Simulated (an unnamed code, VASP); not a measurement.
# HfS2: VASP beside the unnamed code, part 2 of 3

Wanted: the spread between two codes on one cell, functional and k mesh. The cell is taken from a series of runs on this material, whose earlier steps may have relaxed, scaled, displaced or heated it; both programs get it as it stands.

VASP 6.6.1 and the unnamed code.

So far: Starting point; the unnamed code: zone-centre phonons, PBE.

## 3. VASP: zone-centre phonons, PBE

Level of this step: PBE; plane waves and PAW (Hf_pv, S) (VASP).

The same cell, functional and mesh now go to VASP, with its own data sets.

Lines of VASP's logs that name or quote its potential files are left out.

The input, INCAR:

```
SYSTEM = HfS2
PREC = Accurate
ENCUT = 500
EDIFF = 1E-08
NELM = 120
ISMEAR = 0
SIGMA = 0.01
LREAL = .FALSE.
ALGO = Normal
GGA = PE
NBANDS = 17
LASPH = .TRUE.
LORBIT = 11
LWAVE = .FALSE.
LCHARG = .FALSE.
ISIF = 2
IBRION = 8
LEPSILON = .TRUE.
GGA_COMPAT = .FALSE.
EFERMI = MIDGAP
KPAR = 2
```

The input, POSCAR:

```
HfS2
1.0
    3.6519607104      0.0000000000      0.0000000000
   -1.8259803552      3.1626907488      0.0000000000
    0.0000000000      0.0000000000      6.8641974569
Hf S
1 2
Direct
    0.0000000000      0.0000000000      0.0000000000
    0.6666666667      0.3333333333      0.7892674759
    0.3333333333      0.6666666667      0.2107325241
```

The input, KPOINTS:

```
Automatic mesh
0
Gamma
9 9 4
0 0 0
```

The projector-augmented-wave data sets are Hf_pv and S (PBE family, release 64).

Launch:

```sh
$ mpirun -np 2 vasp_std
```

Output:

```text
[banner, memory and clock lines left out]
running    2 mpi-ranks, on    1 nodes
 distrk:  each k-point on    1 cores,    2 groups
 distr:  one band on    1 cores,    1 groups

 POSCAR found type information on POSCAR HfS
 POSCAR found :  2 types and       3 ions
 LDA part: xc-table for (Slater+PW92), standard interpolation
 POSCAR, INCAR and KPOINTS ok, starting setup
 FFT: planning ... GRIDC
 FFT: planning ... GRID_SOFT
 FFT: planning ... GRID
 WAVECAR not read
 entering main loop
       N       E                     dE             d eps       ncg     rms          rms(c)
DAV:   1     0.952567387100E+02    0.95257E+02   -0.10687E+04  1462   0.109E+03
DAV:   2    -0.187363650929E+02   -0.11399E+03   -0.11050E+03  1932   0.237E+02
DAV:   3    -0.247360210275E+02   -0.59997E+01   -0.59817E+01  1967   0.484E+01
DAV:   4    -0.248221176459E+02   -0.86097E-01   -0.86040E-01  2023   0.658E+00
DAV:   5    -0.248242997428E+02   -0.21821E-02   -0.21815E-02  2058   0.968E-01    0.478E+01
DAV:   6    -0.230324816196E+02    0.17918E+01   -0.49870E+00  1697   0.107E+01    0.360E+01
DAV:   7    -0.229999350112E+02    0.32547E-01   -0.17735E+00  1956   0.766E+00    0.338E+00
DAV:   8    -0.229335304061E+02    0.66405E-01   -0.31668E-01  1714   0.315E+00    0.181E+00
DAV:   9    -0.229308092347E+02    0.27212E-02   -0.28127E-02  1998   0.103E+00    0.791E-01
DAV:  10    -0.229309515886E+02   -0.14235E-03   -0.34132E-03  1863   0.305E-01    0.336E-01
DAV:  11    -0.229310314835E+02   -0.79895E-04   -0.16154E-04  1877   0.889E-02    0.154E-01
DAV:  12    -0.229310400673E+02   -0.85839E-05   -0.36057E-05  1768   0.348E-02    0.402E-02
DAV:  13    -0.229310449438E+02   -0.48765E-05   -0.11739E-05  1685   0.203E-02    0.145E-02
DAV:  14    -0.229310454764E+02   -0.53259E-06   -0.13899E-06  1971   0.826E-03    0.622E-03
DAV:  15    -0.229310455630E+02   -0.86577E-07   -0.11929E-07  1935   0.210E-03    0.214E-03
DAV:  16    -0.229310456011E+02   -0.38124E-07   -0.46712E-08  1706   0.132E-03    0.219E-03
DAV:  17    -0.229310455840E+02    0.17056E-07   -0.22712E-09  1466   0.250E-04    0.104E-03
DAV:  18    -0.229310455859E+02   -0.18736E-08   -0.12805E-09   939   0.217E-04
   1 F= -.22931046E+02 E0= -.22931046E+02  d E =0.000000E+00
 Linear response reoptimize wavefunctions to high precision
DAV:   1    -0.229310455912E+02   -0.53024E-08   -0.16104E-10  1185   0.929E-05
DAV:   2    -0.229310455912E+02    0.15461E-10   -0.22126E-11   871   0.331E-05
 Linear response G [H, r] |phi>, progress :
  Direction:   1
       N       E                     dE             d eps       ncg     rms
RMM:   1    -0.760308561137E+02   -0.76031E+02    0.12145E+03  1849   0.218E+02
RMM:   2    -0.877225363250E+02   -0.11692E+02   -0.64551E+01  2940   0.375E+01
RMM:   3    -0.879826403637E+02   -0.26010E+00   -0.49040E+00  3030   0.101E+01
RMM:   4    -0.879451798651E+02    0.37460E-01   -0.36691E-01  3192   0.289E+00
RMM:   5    -0.879428996946E+02    0.22802E-02   -0.50001E-02  3359   0.825E-01
RMM:   6    -0.879428471677E+02    0.52527E-04   -0.76379E-03  3279   0.232E-01
RMM:   7    -0.879427740518E+02    0.73116E-04    0.35367E-03  3349   0.708E-02
RMM:   8    -0.879428389653E+02   -0.64914E-04    0.45908E-03  3371   0.259E-02
RMM:   9    -0.879428298703E+02    0.90950E-05    0.14123E-03  3380   0.126E-02
RMM:  10    -0.879428104383E+02    0.19432E-04    0.23037E-03  3213   0.910E-03
RMM:  11    -0.879427945029E+02    0.15935E-04    0.20741E-03  3078   0.825E-03
RMM:  12    -0.879428283138E+02   -0.33811E-04    0.23844E-03  2985   0.791E-03
RMM:  13    -0.879427825179E+02    0.45796E-04    0.79925E-04  2867   0.785E-03
RMM:  14    -0.879427454837E+02    0.37034E-04    0.20252E-03  2756   0.783E-03
 Linear response G [H, r] |phi>, progress :
  Direction:   2
       N       E                     dE             d eps       ncg     rms
RMM:   1    -0.764104046715E+02   -0.76410E+02    0.11944E+03  1846   0.217E+02
RMM:   2    -0.900226925188E+02   -0.13612E+02   -0.65279E+01  2943   0.372E+01
RMM:   3    -0.902176239099E+02   -0.19493E+00   -0.43517E+00  3065   0.972E+00
RMM:   4    -0.902009577713E+02    0.16666E-01   -0.27754E-01  3159   0.254E+00
RMM:   5    -0.902009531933E+02    0.45780E-05   -0.38215E-02  3338   0.734E-01
RMM:   6    -0.902010987009E+02   -0.14551E-03   -0.40797E-03  3253   0.207E-01
RMM:   7    -0.902010966280E+02    0.20729E-05   -0.27018E-03  3328   0.595E-02
RMM:   8    -0.902011557609E+02   -0.59133E-04    0.21645E-04  3316   0.200E-02
RMM:   9    -0.902011531792E+02    0.25817E-05   -0.49591E-04  3360   0.958E-03
RMM:  10    -0.902011227918E+02    0.30387E-04   -0.53870E-05  3214   0.682E-03
RMM:  11    -0.902011566946E+02   -0.33903E-04   -0.95158E-04  3134   0.609E-03
RMM:  12    -0.902011349257E+02    0.21769E-04   -0.30772E-04  3003   0.589E-03
RMM:  13    -0.902011506950E+02   -0.15769E-04   -0.42904E-04  2840   0.586E-03
RMM:  14    -0.902011486010E+02    0.20939E-05   -0.46357E-04  2753   0.585E-03
[...]
RMM:  12    -0.541492205491E+00   -0.40690E-07   -0.39120E-06  2780   0.127E-03    0.966E-04
RMM:  13    -0.541479528685E+00    0.12677E-04    0.91651E-06  2766   0.960E-04    0.152E-04
RMM:  14    -0.541478325042E+00    0.12036E-05    0.91854E-06  2766   0.514E-04    0.930E-05
RMM:  15    -0.541477242350E+00    0.10827E-05    0.13149E-05  2014   0.381E-04    0.213E-05
[...]
RMM:   6    -0.258742835692E+00   -0.19530E-04   -0.33377E-05  3111   0.206E-02    0.159E-02
RMM:   7    -0.258796852069E+00   -0.54016E-04   -0.40424E-06  2881   0.128E-02    0.105E-02
RMM:   8    -0.258786477256E+00    0.10375E-04   -0.51257E-07  2868   0.541E-03    0.314E-03
RMM:   9    -0.258786990641E+00   -0.51338E-06    0.63717E-06  3168   0.220E-03    0.102E-03
RMM:  10    -0.258788437066E+00   -0.14464E-05    0.29290E-06  3190   0.104E-03    0.308E-04
RMM:  11    -0.258788223164E+00    0.21390E-06    0.16287E-06  3205   0.519E-04    0.252E-04
RMM:  12    -0.258787838612E+00    0.38455E-06    0.13325E-06  3398   0.331E-04    0.463E-05
RMM:  13    -0.258787906996E+00   -0.68384E-07    0.11929E-06  3359   0.224E-04    0.348E-05
RMM:  14    -0.258787875663E+00    0.31333E-07    0.69106E-07  3400   0.189E-04    0.117E-05
[...]
RMM:  18    -0.258787892406E+00    0.30920E-09   -0.29567E-07  2938   0.158E-04    0.296E-06
RMM:  19    -0.258787894132E+00   -0.17257E-08    0.23858E-07  2878   0.157E-04    0.373E-06
RMM:  20    -0.258787893439E+00    0.69352E-09   -0.31345E-07  2852   0.157E-04    0.397E-06
RMM:  21    -0.258787896976E+00   -0.35370E-08    0.24789E-07  2803   0.157E-04    0.445E-06
RMM:  22    -0.258787895914E+00    0.10613E-08   -0.38939E-07  2830   0.157E-04    0.837E-07
RMM:  23    -0.258787898516E+00   -0.26015E-08    0.15222E-07  2730   0.157E-04    0.800E-07
RMM:  24    -0.258787900589E+00   -0.20727E-08   -0.47488E-07  2723   0.157E-04    0.709E-07
RMM:  25    -0.258787901879E+00   -0.12898E-08    0.77314E-08  2706   0.157E-04    0.816E-07
 first order change of Fermi-energy   0.42610E-04
 force on displaced ion       1 direction 3 :   0.000  -0.000 -15.821
 Born effective charge ion    1 direction 3 :   0.000   0.000   1.319
 Linear response progress:
  Degree of freedom:   3/  4
       N       E                     dE             d eps       ncg     rms          rms(c)
RMM:   1    -0.104410001000E+00   -0.10441E+00    0.22774E-02 13873   0.192E+00
RMM:   2    -0.104724987799E+00   -0.31499E-03   -0.27089E-03  9307   0.321E-01    0.459E-01
RMM:   3    -0.105192154624E+00   -0.46717E-03   -0.41139E-04  9670   0.104E-01    0.273E-01
RMM:   4    -0.105990212326E+00   -0.79806E-03   -0.35498E-04  9415   0.930E-02    0.263E-02
RMM:   5    -0.105806707260E+00    0.18351E-03   -0.26021E-05  9868   0.256E-02    0.145E-02
RMM:   6    -0.105796475185E+00    0.10232E-04   -0.23396E-06 10369   0.727E-03    0.702E-03
RMM:   7    -0.105834981693E+00   -0.38507E-04   -0.10783E-06  9622   0.421E-03    0.195E-03
RMM:   8    -0.105821016418E+00    0.13965E-04   -0.35973E-07  9525   0.165E-03    0.857E-04
RMM:   9    -0.105821840078E+00   -0.82366E-06   -0.30043E-07 10853   0.567E-04    0.102E-04
RMM:  10    -0.105822203535E+00   -0.36346E-06   -0.30789E-07 10712   0.256E-04    0.607E-05
RMM:  11    -0.105822095827E+00    0.10771E-06   -0.25606E-07 11585   0.190E-04    0.402E-05
RMM:  12    -0.105822171425E+00   -0.75598E-07   -0.26057E-07 11409   0.166E-04    0.389E-05
RMM:  13    -0.105822203573E+00   -0.32147E-07   -0.22137E-07 11789   0.157E-04    0.883E-06
RMM:  14    -0.105822197440E+00    0.61321E-08   -0.25526E-07 11128   0.155E-04    0.119E-05
[...]
RMM:  18    -0.105822195196E+00   -0.55763E-10   -0.26548E-07  9560   0.154E-04    0.738E-07
RMM:  19    -0.105822195204E+00   -0.77390E-11   -0.26319E-07  9621   0.154E-04    0.405E-07
RMM:  20    -0.105822195263E+00   -0.59062E-10   -0.26613E-07  9629   0.154E-04    0.174E-07
RMM:  21    -0.105822195321E+00   -0.58235E-10   -0.26594E-07  9700   0.154E-04    0.199E-07
RMM:  22    -0.105822195234E+00    0.86927E-10   -0.26937E-07  9760   0.154E-04    0.128E-07
RMM:  23    -0.105822195234E+00    0.13231E-12   -0.26681E-07  9760   0.154E-04    0.135E-07
RMM:  24    -0.105822195188E+00    0.45932E-10   -0.26858E-07  9828   0.154E-04    0.136E-07
RMM:  25    -0.105822195241E+00   -0.52579E-10   -0.26765E-07  9861   0.154E-04    0.141E-07
 first order change of Fermi-energy  -0.10728E+00
 force on displaced ion       2 direction 1 :  -4.497  -0.000  -0.001
 Born effective charge ion    2 direction 1 :  -3.421   0.000   0.000
 Linear response progress:
  Degree of freedom:   4/  4
       N       E                     dE             d eps       ncg     rms          rms(c)
RMM:   1    -0.129148263261E+00   -0.12915E+00    0.18617E-02  3600   0.189E+00
RMM:   2    -0.127712625322E+00    0.14356E-02   -0.24905E-03  2419   0.306E-01    0.551E-01
RMM:   3    -0.127856843158E+00   -0.14422E-03   -0.49632E-04  2482   0.944E-02    0.297E-01
RMM:   4    -0.128131886895E+00   -0.27504E-03   -0.17082E-04  2585   0.501E-02    0.634E-02
RMM:   5    -0.128120614657E+00    0.11272E-04   -0.73209E-06  2634   0.177E-02    0.143E-02
RMM:   6    -0.128090576819E+00    0.30038E-04   -0.28703E-06  2558   0.568E-03    0.703E-03
RMM:   7    -0.128085922646E+00    0.46542E-05   -0.97619E-07  2714   0.255E-03    0.167E-03
RMM:   8    -0.128094815549E+00   -0.88929E-05   -0.22666E-07  2622   0.116E-03    0.457E-04
RMM:   9    -0.128094408955E+00    0.40659E-06    0.26551E-07  2742   0.437E-04    0.242E-04
RMM:  10    -0.128093488900E+00    0.92005E-06    0.33495E-07  2665   0.340E-04    0.117E-04
RMM:  11    -0.128093751637E+00   -0.26274E-06    0.35706E-07  2841   0.222E-04    0.584E-05
RMM:  12    -0.128093862643E+00   -0.11101E-06    0.54242E-07  2944   0.198E-04    0.196E-05
RMM:  13    -0.128093792471E+00    0.70172E-07    0.54238E-07  3035   0.185E-04    0.803E-06
RMM:  14    -0.128093801628E+00   -0.91569E-08    0.46905E-07  3006   0.180E-04    0.404E-06
RMM:  15    -0.128093802257E+00   -0.62923E-09    0.50489E-07  2793   0.179E-04    0.118E-06
RMM:  16    -0.128093798579E+00    0.36778E-08    0.49589E-07  2525   0.179E-04    0.630E-07
RMM:  17    -0.128093799596E+00   -0.10163E-08    0.49282E-07  2396   0.178E-04    0.226E-07
RMM:  18    -0.128093799681E+00   -0.85897E-10    0.34562E-07  2341   0.178E-04    0.161E-07
RMM:  19    -0.128093799901E+00   -0.21997E-09    0.39080E-07  2323   0.178E-04    0.142E-07
RMM:  20    -0.128093799878E+00    0.23461E-10    0.18844E-07  2333   0.178E-04    0.106E-07
RMM:  21    -0.128093799965E+00   -0.86885E-10    0.33985E-07  2334   0.178E-04    0.974E-08
 first order change of Fermi-energy   0.91468E-01
 force on displaced ion       2 direction 3 :   0.000   0.000  -9.776
 Born effective charge ion    2 direction 3 :   0.000   0.000  -0.659
 Born effective charges drift removed
 Linear response finished
```

(Part 2 of 3 ends here.)

[Lines on the potential files, build, host, timing and source positions are cut from VASP's logs without a mark.]

[Logs are printed without paths, hosts, clocks, repeated set-up lines and the standing remarks that a program may print on its own settings, such as how far it seeks lower states.]

[Hosts, paths, dates, database ids (printed as entryN), source tags and the programs' standing remarks are cut or masked in the printed files.]

[VASP runs that did not converge can be left out without a line of their own.]
